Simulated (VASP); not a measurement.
# ScAl₃: convergence, energy at fixed spin moment

ScAl₃, Pm-3m (no. 221), 4 atoms in the cell. LDA, fixed spin moment; PAW potentials Sc_sv, Al (LDA set). VASP 6.6.1.

Wanted: energies at fixed moments within 2 meV/atom; moment left free within 0.12 muB per cell.

Volume against the source cell: 1.

POSCAR:
```
ScAl3
1.0
    4.0878065700      0.0000000000      0.0000000000
    0.0000000000      4.0878065700      0.0000000000
    0.0000000000      0.0000000000      4.0878065700
Sc Al
1 3
Direct
    0.0000000000      0.0000000000      0.0000000000
    0.5000000000      0.5000000000      0.0000000000
    0.0000000000      0.5000000000      0.5000000000
    0.5000000000      0.0000000000      0.5000000000
```

The series start from Electronic algorithm: Normal; Cutoff (eV): 430; k-point spacing (1/Å): 0.22; Smearing: MP 0.1. Each series keeps the choices made before it, and each single choice may use up half of a tolerance. Times cover all steps of a run.

## Electronic algorithm

| Electronic algorithm | Energies at fixed moments, largest deviation (meV/atom) | Moment left free (muB per cell) | Time (s) |
|---|---|---|---|
| Normal | 0.0 | 0.00 | 33 |
| Fast | 0.0 | 0.00 | 38 |

## Cutoff (eV)

| Cutoff (eV) | Energies at fixed moments, largest deviation (meV/atom) | Moment left free (muB per cell) | Time (s) |
|---|---|---|---|
| 300 | 0.0 | 0.00 | 20 |
| 360 | 0.0 | 0.00 | 30 |
| 430 | 0.0 | 0.00 | 33 |
| 520 | 0.0 | 0.00 | 39 |
| 600 (reference) | 0.0 | 0.00 | 46 |

## k-point spacing (1/Å)

| k-point spacing (1/Å) | Energies at fixed moments, largest deviation (meV/atom) | Moment left free (muB per cell) | Time (s) |
|---|---|---|---|
| 0.4 | 43.1 | 0.01 | 14 |
| 0.3 | 5.1 | 0.00 | 20 |
| 0.22 | 1.6 | 0.00 | 20 |
| 0.16 | 2.2 | 0.00 | 45 |
| 0.12 (reference) | 0.0 | 0.00 | 65 |

## Smearing

| Smearing | Energies at fixed moments, largest deviation (meV/atom) | Moment left free (muB per cell) | Time (s) |
|---|---|---|---|
| MP 0.2 | 0.3 | 0.00 | 62 |
| MP 0.1 | 0.3 | 0.00 | 65 |
| MP 0.05 | 0.4 | 0.00 | 58 |
| tetrahedron (reference) | 0.0 | 0.00 | 65 |

## Question

The rows run from the loosest to the tightest (no order: electronic algorithm). For each series: choose the loosest value from which every tighter one stays within half of the tolerance; where there is no order, keep the first row unless others stay within half of the tolerance and take at least 30 % less time, and then take the fastest.

## Answer

- Electronic algorithm: Normal
- Cutoff (eV): 300
- k-point spacing (1/Å): 0.12, the tightest run, since the next looser one is off by more than half of the tolerance (convergence isn't shown beyond it)
- Smearing: MP 0.2

## All choices together

| Input | Energies at fixed moments, largest deviation (meV/atom) | Moment left free (muB per cell) | Time (s) |
|---|---|---|---|
| default cutoff, precision and threshold on a coarse mesh (naive) | 42.0 | 0.00 | 7.1 |
| chosen settings | 0.2 | 0.00 | 62 |
| reference settings throughout | 0.0 | 0.00 | 170 |

The chosen settings stay within the tolerance of the reference run, but the reference itself isn't shown to be converged in: k-point spacing (1/Å).

Values of the reference run: Energies at fixed moments: 0, 3.433, 13.91, 30.57, 53.66, 82.93 meV/atom, against the smallest moment.

## The input

INCAR.step1:
```
ALGO = Normal ; EDIFF = 1E-7
ENCUT = 300 ; GGA = CA
ISIF = 2 ; ISMEAR = 1
ISPIN = 2 ; LASPH = True
LCHARG = False ; LMAXMIX = 4
LORBIT = 11 ; LREAL = False
LWAVE = False ; MAGMOM = 0 0 0 0
NELM = 200 ; NUPDOWN = 0.0
PREC = Accurate ; SIGMA = 0.2
VOSKOWN = 1
```

INCAR.step2, as INCAR.step1 but for:
```
- MAGMOM = 0 0 0 0
- NUPDOWN = 0.0
+ MAGMOM = 0.208 0 0 0
+ NUPDOWN = 0.21
```

INCAR.step3 to INCAR.step6 change the same tags again: MAGMOM = 0.416 0 0 0, 0.624 0 0 0, 0.832 0 0 0, 1.04 0 0 0; NUPDOWN = 0.42, 0.62, 0.83, 1.04.

INCAR.step7, as INCAR.step6 but for:
```
- NUPDOWN = 1.04
```

KPOINTS:
```
Automatic mesh
0
Gamma
  13 13 13
  0 0 0
```

Commands (each step's output is kept before the next begins):
```
cat potpaw_LDA.64/Sc_sv/POTCAR potpaw_LDA.64/Al/POTCAR > POTCAR
cp INCAR.step1 INCAR
mpirun -np 4 vasp_std > vasp.out
rm WAVECAR CHG
cp INCAR.step2 INCAR
mpirun -np 4 vasp_std > vasp.out
rm WAVECAR CHG
cp INCAR.step3 INCAR
mpirun -np 4 vasp_std > vasp.out
rm WAVECAR CHG
cp INCAR.step4 INCAR
mpirun -np 4 vasp_std > vasp.out
rm WAVECAR CHG
cp INCAR.step5 INCAR
mpirun -np 4 vasp_std > vasp.out
rm WAVECAR CHG
cp INCAR.step6 INCAR
mpirun -np 4 vasp_std > vasp.out
rm WAVECAR CHG
cp INCAR.step7 INCAR
mpirun -np 4 vasp_std > vasp.out
```

Limits: Only the total moment is fixed, so points can lie on different arrangements of the site moments.

The chosen input took VASP 6.6.1 62 s on 4 cores (Intel Xeon 6975P-C (Granite Rapids)), a shared host.

## An input that fails: moment fixed beyond the electrons at hand

It ran out of time.

Changes against the starting input:
```
(step 2)
- NELM = 200
- NUPDOWN = 0.21
+ NELM = 50
+ NUPDOWN = 30
```
